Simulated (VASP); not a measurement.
# Ta16F (a cell with a defect) in VASP: single point with PBE

Aim: the single point of Ta16F (a cell with a defect) with PBE.

Program: VASP 6.6.1. These are calculated values, not measurements. Logs are shortened: lines on timing, memory, paths and dates and some standing lists are left out, and cuts for length are marked.

## Step 1: The cell of the first run

The cell holds a defect, 17 atoms: a = 6.685 Å, b = 6.685 Å, c = 6.685 Å, α = 90.00°, β = 90.00°, γ = 90.00°.

## Step 2: Single point, PBE

The input, INCAR:

```
SYSTEM = Ta16F
PREC = Accurate
ENCUT = 520
EDIFF = 1E-6
ISMEAR = -1
SIGMA = 0.5
LREAL = Auto
LASPH = .TRUE.
NELM = 100
ALGO = Normal
ISIF = 2
LWAVE = .FALSE.
LCHARG = .FALSE.
GGA = PE
NBANDS = 106
```

The input, KPOINTS:

```
regular mesh
0
G
  3 3 3
  0 0 0
```

The input, POSCAR:

```
Ta16F
1.0
    6.6850385900      0.0000000000      0.0000000000
    0.0000000000      6.6850385900      0.0000000000
    0.0000000000      0.0000000000      6.6850385900
Ta F
16 1
Direct
    0.0087211164     -0.0009100920     -0.0006867574
    0.2474762079      0.2582920019      0.2502832224
    0.0080346582     -0.0002510083      0.4996421419
    0.2477693999      0.2584203482      0.7486520732
    0.0047984764      0.5134226159     -0.0003724735
    0.2481468099      0.7596316658      0.2510455216
    0.0069450609      0.5147232815      0.4995136460
    0.2482406014      0.7595265056      0.7482302357
    0.4943639375      0.0030162877     -0.0003790554
    0.7561597337      0.2516585323      0.2047875987
    0.4930206394      0.0007395619      0.4995301007
    0.7558167290      0.2519968998      0.7938749984
    0.4956605643      0.5121216510     -0.0001618540
    0.7494932052      0.7603218638      0.2502655710
    0.4827791129      0.5250521673      0.4996209005
    0.7493759284      0.7600174526      0.7486721180
    0.7106401760      0.2973284257      0.4990291313
```

Potentials or basis: VASP PAW PBE potentials, release 64 (Ta_pv, F).

On the command line:

```sh
> cat potpaw_PBE.64/Ta_pv/POTCAR potpaw_PBE.64/F/POTCAR > POTCAR
> mpirun -np 1 vasp_std > vasp.out
```

OUTCAR:

```text
SYSTEM = Ta16F
   PREC = Accurate
   ENCUT = 520
   EDIFF = 1E-6
   ISMEAR = -1
   LREAL = Auto
   LASPH = .TRUE.
   NELM = 100
   ISIF = 2
   GGA = PE

 ion  position               nearest neighbor table
   1  0.009  0.999  0.999-  10 2.75  12 2.76   8 2.82   6 2.82   2 2.89  14 2.89   4 2.89  16 2.89
                             9 3.25   5 3.25   3 3.34   3 3.34   5 3.44   9 3.44
   2  0.247  0.258  0.250-   7 2.88   3 2.89   5 2.89   1 2.89  15 2.90  13 2.90  11 2.90   9 2.91
                            10 3.30   4 3.33   6 3.33   6 3.35   4 3.35  10 3.41
   3  0.008  1.000  0.500-   6 2.81   8 2.81   2 2.89  14 2.89   4 2.89  16 2.89  12 3.09  10 3.09
                            11 3.24   7 3.24   1 3.34   1 3.34   7 3.44  11 3.44
   4  0.248  0.258  0.749-   7 2.88   3 2.89   5 2.89   1 2.89  15 2.90  11 2.90  13 2.91   9 2.91
                            12 3.30   2 3.33   8 3.34   8 3.35   2 3.35  12 3.41
   5  0.005  0.513  1.000-  10 2.78  12 2.78   8 2.86   6 2.86   2 2.89   4 2.89  14 2.91  16 2.91
                             1 3.25  13 3.28   7 3.34   7 3.34  13 3.40   1 3.44
   6  0.248  0.760  0.251-  15 2.77   3 2.81   1 2.82  11 2.83   7 2.84   5 2.86   9 2.86  13 2.88
                             8 3.32  14 3.33   2 3.33   2 3.35  14 3.35   8 3.36
   7  0.007  0.515  0.500-  17 2.46   6 2.84   8 2.84   2 2.88   4 2.88  16 2.90  14 2.90  12 3.13
                            10 3.13  15 3.18   3 3.24   5 3.34   5 3.34   3 3.44  15 3.50
   8  0.248  0.760  0.748-  15 2.77   3 2.81   1 2.82  11 2.84   7 2.84   5 2.86   9 2.86  13 2.88
                             6 3.32  16 3.33   4 3.34   4 3.35  16 3.35   6 3.36
   9  0.494  0.003  1.000-  10 2.78  12 2.78   8 2.86   6 2.86  14 2.89  16 2.89   2 2.91   4 2.91
                             1 3.25  13 3.28  11 3.34  11 3.34  13 3.40   1 3.44
  10  0.756  0.252  0.205-  17 2.01  12 2.75   1 2.75   5 2.78   9 2.78  13 2.82   3 3.09   7 3.13
                            11 3.13  15 3.25   2 3.30  14 3.30  14 3.41   2 3.41
  11  0.493  0.001  0.500-  17 2.46   6 2.83   8 2.84  14 2.88  16 2.88   4 2.90   2 2.90  12 3.13
                            10 3.13  15 3.18   3 3.24   9 3.34   9 3.34   3 3.44  15 3.51
  12  0.756  0.252  0.794-  17 2.02  10 2.75   1 2.76   5 2.78   9 2.78  13 2.82   3 3.09   7 3.13
                            11 3.13  15 3.25   4 3.30  16 3.30  16 3.41   4 3.41
  13  0.496  0.512  1.000-  10 2.82  12 2.82   6 2.88   8 2.88   2 2.90  14 2.90  16 2.91   4 2.91
                             5 3.28   9 3.28  15 3.34  15 3.35   9 3.40   5 3.40
  14  0.749  0.760  0.250-  11 2.88   3 2.89   9 2.89   1 2.89  15 2.90   7 2.90  13 2.90   5 2.91
                            10 3.30  16 3.33   6 3.33   6 3.35  16 3.35  10 3.41
  15  0.483  0.525  0.500-  17 2.15   8 2.77   6 2.77  16 2.90   4 2.90  14 2.90   2 2.90  11 3.18
                             7 3.18  12 3.25  10 3.25  13 3.34  13 3.35   7 3.50  11 3.51
  16  0.749  0.760  0.749-  11 2.88   3 2.89   9 2.89   1 2.89  15 2.90   7 2.90  13 2.91   5 2.91
                            12 3.30  14 3.33   8 3.33   8 3.35  14 3.35  12 3.41
  17  0.711  0.297  0.499-  10 2.01  12 2.02  15 2.15   7 2.46  11 2.46

  LATTYP: Found a simple cubic cell.
 ALAT       =     6.6850385900

  Lattice vectors:

 A1 = (   6.6850385900,   0.0000000000,   0.0000000000)
 A2 = (   0.0000000000,   6.6850385900,   0.0000000000)
 A3 = (   0.0000000000,   0.0000000000,   6.6850385900)

Analysis of symmetry for initial positions (statically):
=====================================================================
 Subroutine PRICEL returns:
 Original cell was already a primitive cell.

 Routine SETGRP: Setting up the symmetry group for a
 simple cubic supercell.

 Subroutine GETGRP returns: Found  1 space group operations
 (whereof  1 operations were pure point group operations)
 out of a pool of 48 trial point group operations.

The static configuration has the point symmetry C_1 .

Analysis of symmetry for dynamics (positions and initial velocities):
=====================================================================
 Subroutine PRICEL returns:
 Original cell was already a primitive cell.

 Routine SETGRP: Setting up the symmetry group for a
 simple cubic supercell.

 Subroutine GETGRP returns: Found  1 space group operations
 (whereof  1 operations were pure point group operations)
 out of a pool of 48 trial point group operations.

The dynamic configuration has the point symmetry C_1 .

 Subroutine INISYM returns: Found  1 space group operations
 (whereof  1 operations are pure point group operations),
 and found     1 'primitive' translations

----------------------------------------------------------------------------------------

                                     Primitive cell

  volume of cell :     298.7526

[... 66 lines left out ...]
     0.000000000  0.000000000  0.000000000

 Subroutine IBZKPT returns following result:
 ===========================================

 Found     14 irreducible k-points:

 Following reciprocal coordinates:
            Coordinates               Weight
  0.000000  0.000000  0.000000      1.000000
  0.333333  0.000000  0.000000      2.000000
  0.000000  0.333333  0.000000      2.000000
  0.000000  0.000000  0.333333      2.000000
  0.333333  0.333333  0.000000      2.000000
  0.000000  0.333333  0.333333      2.000000
  0.333333  0.000000  0.333333      2.000000
 -0.333333  0.333333  0.000000      2.000000
 -0.333333  0.000000  0.333333      2.000000
  0.000000 -0.333333  0.333333      2.000000
  0.333333  0.333333  0.333333      2.000000
 -0.333333  0.333333  0.333333      2.000000
 -0.333333 -0.333333  0.333333      2.000000
  0.333333 -0.333333  0.333333      2.000000
   k-points           NKPTS =     14   k-points in BZ     NKDIM =     14   number of bands    NBANDS=    106
   number of dos      NEDOS =    301   number of ions     NIONS =     17
   total plane-waves  NPLWV = 125000
   dimension x,y,z NGX =    50 NGY =   50 NGZ =   50
   dimension x,y,z NGXF=   100 NGYF=  100 NGZF=  100
   ions per type =              16   1
   NGX,Y,Z   is equivalent  to a cutoff of  12.43, 12.43, 12.43 a.u.
   NGXF,Y,Z  is equivalent  to a cutoff of  24.87, 24.87, 24.87 a.u.
 SYSTEM =  Ta16F
   PREC   = accura    normal or accurate (medium, high low for compatibility)
   ISTART =      0    job   : 0-new  1-cont  2-samecut
   ICHARG =      2    charge: 1-file 2-atom 10-const
   ISPIN  =      1    spin polarized calculation?
   LNONCOLLINEAR =      F non collinear calculations
   LSORBIT =      F    spin-orbit coupling
   LASPH  =      T    aspherical Exc in radial PAW
   ENCUT  =  520.0 eV  38.22 Ry    6.18 a.u.  12.43 12.43 12.43*2*pi/ulx,y,z
   NELM   =    100;   NELMIN=  2; NELMDL= -5     # of ELM steps
   EDIFF  = 0.1E-05   stopping-criterion for ELM
   LREAL  =      T    real-space projection
   EDIFFG = 0.1E-04   stopping-criterion for IOM
   NSW    =      0    number of steps for IOM
   IBRION =     -1    ionic relax: 0-MD 1-quasi-New 2-CG
   NFREE  =      0    steps in history (QN), initial steepest desc. (CG)
   ISIF   =      2    stress and relaxation
   ISYM   =      2    0-nonsym 1-usesym 2-fastsym
   POTIM  = 0.5000    time-step for ionic-motion
   TEBEG  =    0.0;   TEEND  =   0.0 temperature during run
   PSTRESS=    0.0 pullay stress
   NELECT =     183.0000    total number of electrons
   NUPDOWN=      -1.0000    fix difference up-down
   EMIN   =  10.00;   EMAX   =-10.00  energy-range for DOS
   EFERMI =   0.00;   METHOD = LEGACY
   ISMEAR =    -1;   SIGMA  =   0.50  broadening in eV -4-tet -1-fermi 0-gaus
   EFERMI_NEDOS =   21; number of points for ismear=-14 and -15
   IALGO  =     38    algorithm
   IMIX   =      4    mixing-type and parameters
     AMIX     =   0.40;   BMIX     =  1.00
     AMIX_MAG =   1.60;   BMIX_MAG =  1.00
  volume/ion in A,a.u.               =      17.57       118.59
  Fermi-wavevector in a.u.,A,eV,Ry     =   1.390341  2.627363 26.300709  1.933048
  Thomas-Fermi vector in A             =   2.514285
   LORBIT       =      0    0 simple, 1 ext, 2 COOP (PROOUT), +10 PAW based schemes
   GGA     = PE    functional components
   LHFCALC =     F    Hartree Fock is set to
   AEXX    =    0.0000 exact exchange contribution
   IVDW    =     0    specifies the selected vdW correction
   LEPSILON=     F    determine dielectric tensor
   LRPA    =     F    only Hartree local field effects (RPA)
 non-spin polarized calculation
  energy-cutoff  :      520.00
  volume of cell :      298.75
 maximum number of plane-waves:      8121
 NGX is ok and might be reduce to    50
   NGX = 25   NGY = 25   NGZ = 25

 number of electron     182.9999978 magnetization

 Free energy of the ion-electron system (eV)
  ---------------------------------------------------
  ext. energy  EPLUGINS =         0.00000000
  ---------------------------------------------------
  free energy    TOTEN  =      -198.36291452 eV

  energy without entropy =     -185.90628702  energy(sigma->0) =     -192.13460077

 E-fermi :   5.8089     XC(G=0): -12.5307

 val. band max:        5.8013300800   @ k =   0.3333  -0.3333   0.3333
 cond. band min:       5.8313774524   @ k =   0.3333   0.3333   0.0000
 fundamental gap:      0.0300473724
 Fermi energy:         5.8089060117

 k-point     1 :       0.0000    0.0000    0.0000
  band No.  band energies     occupation
      1     -29.4072      2.00000
      2     -28.8761      2.00000
      3     -28.8463      2.00000
      4     -28.7700      2.00000
      5     -28.7581      2.00000
      6     -28.7442      2.00000
[... 1473 lines left out ...]
    102       8.0445      0.02261
    103       8.1358      0.01887
 [bands above 103 left out]

------------------------ aborting loop because EDIFF is reached ----------------------------------------

  FORCE on cell =-STRESS in cart. coord.  units (eV):
  Direction    XX          YY          ZZ          XY          YZ          ZX
  --------------------------------------------------------------------------------------
  -------------------------------------------------------------------------------------
  Total       10.6756410     10.6703776     20.7680584     -1.8273624      0.0277518     -0.0289739
  in kB       57.2522800     57.2240532    111.3767967     -9.7999422      0.1488296     -0.1553839
  external PRESSURE =      75.2843766 kB  Pullay stress =       0.0000000 kB

 VOLUME and BASIS-vectors are now :
 -----------------------------------------------------------------------------
  energy-cutoff  :      520.00
  volume of cell :      298.75
      direct lattice vectors                 reciprocal lattice vectors
     6.685038590  0.000000000  0.000000000     0.149587768  0.000000000  0.000000000
     0.000000000  6.685038590  0.000000000     0.000000000  0.149587768  0.000000000
     0.000000000  0.000000000  6.685038590     0.000000000  0.000000000  0.149587768

 POSITION                                       TOTAL-FORCE (eV/Angst)
 -----------------------------------------------------------------------------------
      0.05830      6.67895      6.68045        -0.022350      0.018462     -0.000902
      1.65439      1.72669      1.67315         0.005449      0.005882      0.014691
      0.05371      6.68336      3.34013         0.001241     -0.004962     -0.003018
      1.65635      1.72755      5.00477        -0.008979      0.001610     -0.001863
      0.03208      3.43225      6.68255         0.008611      0.004935     -0.010025
      1.65887      5.07817      1.67825         0.002410     -0.003957     -0.004233
[... 9 lines left out ...]
      5.00961      5.08075      5.00490        -0.000997      0.009656     -0.002070
      4.75066      1.98765      3.33603        -0.037301      0.041192      0.045445
 -----------------------------------------------------------------------------------
    total drift:                               -0.006608      0.001698      0.000336

  FREE ENERGIE OF THE ION-ELECTRON SYSTEM (eV)
  ---------------------------------------------------
  free  energy   TOTEN  =      -198.3629145165 eV

  energy  without entropy=     -185.9062870206  energy(sigma->0) =     -192.13460077
```

Wall time 22 min (1 thread of Intel Xeon (Emerald Rapids), shared host); peak memory 0.53 GiB.

Results:

```
Free energy            : -198.3629 eV
Pressure               : 7.5 GPa
Largest force          : 0.103 eV/Å
Band gap on the k mesh : zero (an odd number of electrons rules out a gap without spin polarisation)
```

Forces on the atoms (eV/Å):
```
Ta  -0.022  0.018 -0.001
Ta   0.005  0.006  0.015
Ta   0.001 -0.005 -0.003
Ta  -0.009  0.002 -0.002
Ta   0.009  0.005 -0.010
Ta   0.002 -0.004 -0.004
Ta   0.027  0.002  0.002
Ta  -0.001  0.001 -0.003
Ta  -0.003 -0.011 -0.009
Ta   0.013 -0.015 -0.102
Ta   0.003 -0.020  0.002
Ta   0.013 -0.015  0.077
Ta  -0.006  0.007 -0.014
Ta  -0.006 -0.004  0.015
Ta   0.013 -0.017 -0.007
Ta  -0.001  0.010 -0.002
F   -0.037  0.041  0.045
```

Stress tensor (GPa, compression positive):
```
 5.73 -0.98 -0.02
-0.98  5.72  0.01
-0.02  0.01 11.14
```

Caveat: the highest band is partly filled, so the run has too few bands; so wide a smearing shifts energies and pressures; spin-orbit coupling is left out, which moves the levels of the heavy elements.

The gap in the log of VASP goes by the Fermi energy; the results here count the filled bands.